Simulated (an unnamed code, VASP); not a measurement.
# Cr23Ru9 (Cr0.72Ru0.28, disordered body-centred cubic): VASP beside the unnamed code

Aim: how closely do two programs agree when they are given the same cell, functional and k mesh? The cell is invented: As first built, before any earlier steps moved the atoms or strained the cell (in the runner's words): 2x2x4 conventional cells of the Cr type (32 atoms: 23 Cr, 9 Ru); Cr/Ru share their sites, the best of 600 random draws by like-pair counts in two shells; start lattice of Cr; atoms moved at random by 0.02 A. It may not be a known or stable phase. The structure shown is the end of the unnamed-code relaxation below.

Calculated with the unnamed code; plane waves, with VASP 6.6.1 beside it; PBE with D3(BJ).

## Step 1: The starting structure

Symmetry: P2, No. 3, monoclinic system. Conventional cell: a = 5.718 Å, b = 11.704 Å, c = 5.752 Å, α = 90.00°, β = 90.02°, γ = 90.00°. Nearest to Cr lie 6 Cr at 2.38 to 2.47 Å and 2 Ru at 2.50 to 2.52 Å. Cr has 5 Cr at 2.47 to 2.77 Å and 4 Ru at 2.59 Å nearest. Nearest to Cr lie 7 Cr at 2.38 to 2.53 Å and 1 Ru at 2.46 Å. Nearest to Cr lie 6 Cr at 2.47 to 2.51 Å and 3 Ru at 2.49 to 2.67 Å. Nearest to Cr lie 7 Cr at 2.43 to 2.77 Å and 2 Ru at 2.54 Å. Cr has 6 Cr at 2.38 to 2.47 Å and 2 Ru at 2.50 to 2.52 Å nearest. It derives from Cr. Farther neighbours are not listed.

Coordinates:

```cif
data_structure
_symmetry_space_group_name_H-M 'P 1'
_symmetry_Int_Tables_number 1
_cell_length_a 5.7516
_cell_length_b 5.7175
_cell_length_c 11.7035
_cell_angle_alpha 90.000
_cell_angle_beta 90.000
_cell_angle_gamma 90.023
_cell_volume 384.87
loop_
_atom_site_label
_atom_site_type_symbol
_atom_site_fract_x
_atom_site_fract_y
_atom_site_fract_z
_atom_site_occupancy
Cr1 Cr 0.00060 0.99912 0.99627 1
Cr2 Cr 0.25019 0.24916 0.11722 1
Cr3 Cr 0.99470 0.99247 0.50444 1
Cr4 Cr 0.25019 0.24917 0.61989 1
Cr5 Cr 0.25019 0.24917 0.88084 1
Cr6 Cr 0.00352 0.50172 0.99631 1
Cr7 Cr 0.25018 0.74916 0.37449 1
Cr8 Cr 0.99600 0.50682 0.50583 1
Cr9 Cr 0.25019 0.74917 0.61173 1
Cr10 Cr 0.00878 0.50511 0.74697 1
Cr11 Cr 0.25019 0.74917 0.88692 1
Cr12 Cr 0.49685 0.99661 0.99630 1
Cr13 Cr 0.75017 0.24916 0.10197 1
Cr14 Cr 0.75019 0.24917 0.39799 1
Cr15 Cr 0.50438 0.99151 0.50582 1
Cr16 Cr 0.75019 0.24917 0.63037 1
Cr17 Cr 0.49160 0.99323 0.74697 1
Cr18 Cr 0.49977 0.49921 0.99627 1
Cr19 Cr 0.75019 0.74917 0.11351 1
Cr20 Cr 0.75022 0.74916 0.39118 1
Cr21 Cr 0.50569 0.50588 0.50443 1
Cr22 Cr 0.75019 0.74917 0.62783 1
Cr23 Cr 0.75019 0.74917 0.87798 1
Ru24 Ru 0.97507 0.01596 0.25002 1
Ru25 Ru 0.25019 0.24917 0.39145 1
Ru26 Ru 0.02113 0.98654 0.74629 1
Ru27 Ru 0.25019 0.74917 0.12444 1
Ru28 Ru 0.97473 0.48232 0.25006 1
Ru29 Ru 0.52565 0.01596 0.25009 1
Ru30 Ru 0.75019 0.24917 0.87150 1
Ru31 Ru 0.52531 0.48243 0.25003 1
Ru32 Ru 0.47925 0.51180 0.74629 1
```

## Step 2: unnamed code: relaxation, PBE with D3(BJ)

The unnamed code runs on its default PAW (the set named soft_2) files.

This run makes the geometry at which the two programs are then compared.

input.yaml reads:

```yaml
crystal:
  lattice:
    - [5.81093, -0.00066, -0.0001]
    - [-0.00066, 5.77437, 8.0e-05]
    - [-0.0002, 0.00015, 11.83712]
  atoms:
    - { symbol: Cr, position: [0.00086, 0.99924, 0.99642], spin: 1.5 }
    - { symbol: Cr, position: [0.25021, 0.24915, 0.11762], spin: 1.5 }
    # ... one line an atom, as in the record's system
magnetization:
  spin_polarized: true
kpoints:
  mp_grid: { grid: [5, 5, 3] }
hamiltonian:
  xc: pbe
  dispersion: d3bj
scf:
  occupations: { method: methfessel_paxton, width: 0.15 }
output:
  forces: true
  stress: true
relax:
  f_tol: 0.02
  max_steps: 25
  cell: { stress_tol: 0.1 }
```

Command:

```
$ dft run input.yaml --threads 32 --pin off --max-ram 92160MiB --backend cuda --events-out ev --progress --plain --runs-dir out --max-vram 78GiB
```

Numbers of over 12 decimals in the logs are rounded to 6 here.

What it wrote:

```text
Engine: dft, aarch64-unknown-linux-gnu
Pseudopotentials: kind: paw
Pseudopotential: Cr, paw, valence charge 14, recommended cutoff 420 eV (normal), Cr.paw
Pseudopotential: Ru, paw, valence charge 16, recommended cutoff 420 eV (normal), Ru.paw
concurrent solve slots: 26 of 32 are kept, ahead of what memory takes: no pass of the eigensolver takes more rounds on 26
[...]
Crystal: 32 atoms, lattice volume = 397.188 Å³
Basis set: ecut = 420 eV, 7783 PW (Γ), exchange–correlation on 80×80×160 points (8 copies of the dense FFT grid, shifted against one another)
Bands: 301, of which v1, the nominal top of the filled ones, is band 233 counted from 1 (232 counted from 0)
Magnetic group: BNS 1.1 (UNI 1), of the structure as read, at distance tolerance 7.4e-5 Å
k-points: 38 of 75 (time reversal used)
Starting moments: Σ|m| = 34.5 μB on 23 of 32 sites
[...]
Mixer restart at iter 1: flushing history
spin=Collinear: Kerker preconditioning applied to the charge; magnetization (m = ρ↑ − ρ↓) channel mixes plain (no charge-response kernel on spin).
Mixer restart at iter 22: flushing history
iteration 22: the input's own smearing fills from here on; a Gaussian of 0.15 eV has filled iterations ahead of it
WARN: the starting moments were not kept: 10 of 23 ended reversed and 13 kept their direction, counting a site from 0.1 of the cell's largest site moment. The largest reversed, site 9 (counted from 0, in the order of the report's site_moments_mub), started with +1.5 μB and closes at -8.6e-1 μB in its sphere. The net magnetisation is 1.5e0 μB in size, at most 0.1 of the 34.5 μB that the starting moments add up to as v [...]
relax step   1: F+E_penalty+E_count = -130609.27874457 eV  Δ(F+E_penalty+E_count) = +0.000e0 eV  max|allowed force component| = 5.600e-3 eV/Å  Δτ_max = 0.0000 Å  P = -6.957 GPa  Ω = 397.188 Å³
[...]
relax step   2: F+E_penalty+E_count = -130609.53680540 eV  Δ(F+E_penalty+E_count) = -2.581e-1 eV  max|allowed force component| = 3.342e-1 eV/Å  Δτ_max = 0.0187 Å  P = +0.437 GPa  Ω = 384.468 Å³
[...]
relax step   3: F+E_penalty+E_count = -130609.56179000 eV  Δ(F+E_penalty+E_count) = -2.498e-2 eV  max|allowed force component| = 7.663e-2 eV/Å  Δτ_max = 0.0210 Å  P = -0.063 GPa  Ω = 385.049 Å³
[...]
relax step   4: F+E_penalty+E_count = -130609.56378194 eV  Δ(F+E_penalty+E_count) = -1.992e-3 eV  max|allowed force component| = 4.973e-2 eV/Å  Δτ_max = 0.0156 Å  P = +0.004 GPa  Ω = 384.824 Å³
[...]
relax step   5: F+E_penalty+E_count = -130609.56483510 eV  Δ(F+E_penalty+E_count) = -1.053e-3 eV  max|allowed force component| = 1.578e-2 eV/Å  Δτ_max = 0.0095 Å  P = -0.007 GPa  Ω = 384.873 Å³
[...]
relax step   6: F+E_penalty+E_count = -130609.55807772 eV  Δ(F+E_penalty+E_count) = +6.757e-3 eV  max|allowed force component| = 1.578e-2 eV/Å  Δτ_max = 0.0000 Å  P = +0.001 GPa  Ω = 384.873 Å³  stress off target by 4.10e-2 GPa  SCF on the basis re-selected at this cell (its energy is not comparable with the rows above)
basis re-selected at this cell: Δ(F+E_penalty+E_count) = +6.757e-3 eV, ΔP = +0.008 GPa vs the last step (what re-selecting the basis moved, of the pressure what is left beyond the Pulay correction that the steps carried, after the strain that the cell walked since its last selection, with what the two solves' SCF thresholds leave and, on support functions, any second-order correction that the steps lacked; it is no m [...]
SCF converged after 26 iterations
Stability not checked: this state was not tested for a lower state beside it, because cold or Methfessel-Paxton smearing, or corrected tetrahedra, fill the levels in a way that the test cannot read (fill_not_monotonic; see scf.lower_state_search)
Magnetization: 1.3135 μB (233.6568 up, 232.3432 down)
Absolute magnetization: 10.4158 μB (∫|ρ↑−ρ↓|, with the PAW one-centre terms)
Spin contamination: 1.3537 ħ² per cell (⟨S²⟩ above its minimum at these occupations)
Per-site moments (μB) at R_I (Å): [(-0.325711, 0.980542), (0.477352, 1.018972), (-0.296920, 0.982043), (0.479693, 1.018073), (0.448739, 1.004110), (-0.380338, 0.980651), (0.492654, 1.044276), (-0.339599, 0.975466), (0.279411, 0.975466), (-0.435745, 1.019230), (0.417024, 0.980614), (-0.380287, 0.980614), (0.369927, 0.980510), (0.191990, 0.983585), (-0.339618, 0.975467), (0.524750, 1.02826 [...]
Free energy (F): -130609.558078 eV
Internal energy: -130609.557917 eV  (E = F + TS)
E sigma→0 (E₀):  -130609.558038 eV
Entropy (-TS):   -0.000160 eV (-0.005 meV/atom)
Fermi energy:    21.057726 eV
Step filling:    the computed levels leave a gap of 0.0001 eV = 0.0 smearing widths at the electron count; against every level under it full and every level over it empty, smearing changes F+E_penalty+E_count by +6.073 meV and its σ→0 estimate by +6.113 meV
--- Forces (eV/Å), atoms counted from 1 ---
  max |Σ_I F_I| component: 9.84e-6 eV/Å
--- Stress (GPa, compression-positive) ---
       -0.038083       0.012621       0.001020
        0.012621       0.038978       0.000235
        0.001020       0.000235       0.001370
  P = ⅓ Tr σ = 0.0008 GPa (0.008 kbar)
--- Band table (eV; the first three rows and the last of 76) ---
--- Relaxed structure (5 steps of the walk, 5 accepted, 1 SCFs on fresh bases) ---
  F+E_penalty+E_count = -130609.55807772 eV   max|allowed force component| = 1.578e-2 eV/Å   (the final SCF, on the basis selected at the relaxed cell)
  cell:  # Å, volume = 384.8733 Å³
    - [5.751632, -0.00114778, -6.198865684192269e-6]
    - [-0.00114443, 5.717539, 8.154198521337258e-6]
    - [-9.20995339339609e-6, 3.1331635495252127e-6, 11.703549]
  atoms:
    [... one line an atom ...]
```

It took 97 s on 1 × NVIDIA GB200 (shared by up to 2 runs) with 32 threads of Arm Neoverse V2, shared host; peak memory 1.6 GiB.

## Step 3: VASP: single point, PBE with D3(BJ)

The same cell, functional, mesh and smearing now go to VASP, with its own data sets.

Lines of VASP's logs that name or quote its potential files are left out.

INCAR reads:

```
SYSTEM = Cr23Ru9
PREC = Accurate
ENCUT = 400
EDIFF = 1E-06
NELM = 200
ISMEAR = 1
SIGMA = 0.15
LREAL = Auto
ALGO = Normal
GGA = PE
IVDW = 12
NBANDS = 236
ISPIN = 2
MAGMOM = -0.33 0.48 -0.3 0.48 0.45 -0.38 0.49 -0.34 0.28 -0.44 0.42 -0.38 0.37 0.19 -0.34 0.52 -0.44 -0.33 0.3 0.41 -0.3 0.41 0.52 -0.09 -0 -0.02 -0.08 -0.11 -0.11 -0.02 -0.09 -0.02
LASPH = .TRUE.
LMAXMIX = 4
LORBIT = 11
LWAVE = .FALSE.
LCHARG = .FALSE.
ISIF = 2
GGA_COMPAT = .FALSE.
KPAR = 4
```

POSCAR reads:

```
Cr23Ru9
1.0
    5.7516320000     -0.0011480000     -0.0000060000
   -0.0011440000      5.7175390000      0.0000080000
   -0.0000090000      0.0000030000     11.7035490000
Cr Ru
23 9
Direct
    0.0006000000      0.9991200000      0.9962700000
    0.2501900000      0.2491600000      0.1172200000
    0.9947000000      0.9924700000      0.5044400000
    0.2501900000      0.2491700000      0.6198900000
    0.2501900000      0.2491700000      0.8808400000
    0.0035200000      0.5017200000      0.9963100000
    0.2501800000      0.7491600000      0.3744900000
    0.9960000000      0.5068200000      0.5058300000
    0.2501900000      0.7491700000      0.6117300000
    0.0087800000      0.5051100000      0.7469700000
    0.2501900000      0.7491700000      0.8869200000
    0.4968500000      0.9966100000      0.9963000000
    0.7501700000      0.2491600000      0.1019700000
    0.7501900000      0.2491700000      0.3979900000
    0.5043800000      0.9915100000      0.5058200000
    0.7501900000      0.2491700000      0.6303700000
    0.4916000000      0.9932300000      0.7469700000
    0.4997700000      0.4992100000      0.9962700000
    0.7501900000      0.7491700000      0.1135100000
    0.7502200000      0.7491600000      0.3911800000
    0.5056900000      0.5058800000      0.5044300000
    0.7501900000      0.7491700000      0.6278300000
    0.7501900000      0.7491700000      0.8779800000
    0.9750700000      0.0159600000      0.2500200000
    0.2501900000      0.2491700000      0.3914500000
    0.0211300000      0.9865400000      0.7462900000
    0.2501900000      0.7491700000      0.1244400000
    0.9747300000      0.4823200000      0.2500600000
    0.5256500000      0.0159600000      0.2500900000
    0.7501900000      0.2491700000      0.8715000000
    0.5253100000      0.4824300000      0.2500300000
    0.4792500000      0.5118000000      0.7462900000
```

KPOINTS reads:

```
Automatic mesh
0
Gamma
5 5 3
0 0 0
```

PAW data sets: Cr_pv and Ru_pv (PBE family, release 64).

Command:

```
$ mpirun -np 4 vasp_std
```

What it wrote:

```text
[banner, memory and clock lines left out]
running    4 mpi-ranks, on    1 nodes
[...]
LDA part: xc-table for (Slater+PW92), standard interpolation
 POSCAR, INCAR and KPOINTS ok, starting setup
[...]
entering main loop
       N       E                     dE             d eps       ncg     rms          rms(c)
DAV:   1     0.553841332036E+04    0.55384E+04   -0.19145E+05 36432   0.176E+03
DAV:   2     0.161109920826E+03   -0.53773E+04   -0.52324E+04 35872   0.602E+02
DAV:   3    -0.310987262248E+03   -0.47210E+03   -0.44709E+03 48272   0.175E+02
DAV:   4    -0.340835497917E+03   -0.29848E+02   -0.28691E+02 47568   0.375E+01
[...]
DAV:  55    -0.298297748543E+03   -0.14344E-05   -0.20732E-05 41176   0.125E-02    0.523E-03
DAV:  56    -0.298297749372E+03   -0.82943E-06   -0.14108E-05 39784   0.100E-02    0.373E-03
DAV:  57    -0.298297749397E+03   -0.24913E-07   -0.92924E-07 22032   0.493E-03
   1 F= -.31540590E+03 E0= -.31540602E+03  d E =0.373444E-03  mag=     1.3874
```

OUTCAR, selected parts (step 3):

```text
 Edisp (eV)  -17.10815

  Total      -3.92815    -3.76209    -3.77413     0.03803     0.00009     0.00117
  in kB     -16.35236   -15.66110   -15.71122     0.15833     0.00039     0.00488
  external pressure =      -15.91 kB  Pullay stress =        0.00 kB

 POSITION                                       TOTAL-FORCE (eV/Angst)
 -----------------------------------------------------------------------------------
      0.00230      5.71251     11.65990         0.001421      0.006905     -0.007011
      1.43871      1.42430      1.37189         0.000641      0.001110     -0.003109
      5.72001      5.67335      5.90374        -0.008415      0.004044      0.000595
      1.43871      1.42435      7.25491         0.000635      0.001769     -0.024941
      1.43871      1.42435     10.30895         0.000101      0.001794      0.002743
      0.01966      2.86860     11.66037        -0.004081     -0.006738     -0.003152
      1.43808      4.28307      4.38287        -0.000141     -0.000768      0.008792
      5.72804      2.89662      5.92000        -0.006778     -0.001893      0.011442
      1.43814      4.28312      7.15942         0.000074     -0.000612     -0.022748
      0.04991      2.88798      8.74220         0.011059      0.010929      0.001114
      1.43814      4.28312     10.38012        -0.000210     -0.000742      0.012969
      2.85655      5.69759     11.66025         0.004836      0.008577     -0.001325
      4.31442      1.42372      1.19341        -0.000146     -0.001936     -0.016801
      4.31453      1.42378      4.65789         0.000579     -0.001869      0.019255
[...]
-----------------------------------------------------------------------------------
    total drift:                                0.000876     -0.006848     -0.001190

  FREE ENERGIE OF THE ION-ELECTRON SYSTEM (eV)
  ---------------------------------------------------
  free  energy   TOTEN  =      -315.4058950746 eV

  energy  without entropy=     -315.4062685190  energy(sigma->0) =     -315.40601956

 magnetization (x)
# of ion       s       p       d       tot
------------------------------------------
    1       -0.004   0.001  -0.385  -0.388
    2        0.006   0.008   0.539   0.553
    3       -0.004   0.000  -0.352  -0.357
    4        0.006   0.006   0.542   0.555
    5        0.006   0.006   0.515   0.527
    6       -0.005   0.000  -0.448  -0.453
    7        0.006   0.009   0.553   0.568
    8       -0.005  -0.000  -0.403  -0.408
    9        0.003  -0.000   0.330   0.333
   10       -0.007  -0.006  -0.504  -0.517
   11        0.005   0.004   0.484   0.493
   12       -0.005   0.000  -0.448  -0.452
   13        0.005   0.006   0.426   0.437
[...]
--------------------------------------------------
tot          0.002   0.059   1.259   1.320

[... 1 further part left out ...]
```

Dispersion corrections of this kind ignore metallic screening and tend to overbind metals.

## Step 4: Side by side

Known differences besides the potentials themselves: VASP starts from the moments at which the unnamed code ended; the data sets hold 466 valence electrons in the unnamed code (on its default PAW (the set named soft_2) files) and 402 in VASP; the cutoff is 420 eV in the unnamed code and 400 eV in VASP (PREC = Accurate, projectors in real space); site moments are counted in spheres of each program's own size. Total energies have different zeros and are not compared.

Both answers:

| quantity | unnamed code | VASP | difference |
| --- | --- | --- | --- |
| total moment (μB) | 1.31 | 1.39 | -0.07 |
| moment on Cr16 (μB) | 0.53 | 0.61 | -0.08 |
| moment on Cr23 (μB) | 0.52 | 0.61 | -0.09 |
| moment on Cr7 (μB) | 0.49 | 0.57 | -0.07 |
| moment on Cr4 (μB) | 0.48 | 0.56 | -0.08 |
| moment on Cr2 (μB) | 0.48 | 0.55 | -0.08 |
| moment on Cr5 (μB) | 0.45 | 0.53 | -0.08 |
| moment on Cr17 (μB) | -0.44 | -0.52 | +0.08 |
| moment on Cr10 (μB) | -0.44 | -0.52 | +0.08 |

## Step 5: Outcome

```json
{"difference in total moment (single point, PBE with D3(BJ))": "-0.074 μB"}
```

The difference in total moment is -0.074 μB (single point, PBE with D3(BJ)). The data sets hold unlike numbers of valence electrons (466 in the unnamed code and 402 in VASP), so part of the differences may come from the potentials. Such differences can come from data sets, numerical settings and the points named under the comparisons, not from the functional's error against experiment.

[Lines on the potential files, build, host, timing and source positions are cut from VASP's logs without a mark.]

[Logs are printed without paths, hosts, clocks, repeated set-up lines and the standing remarks that a program may print on its own settings, such as how far it seeks lower states.]

[Hosts, paths, dates, database ids (printed as entryN), source tags and the programs' standing remarks are cut or masked in the printed files.]

[VASP runs that did not converge can be left out without a line of their own.]
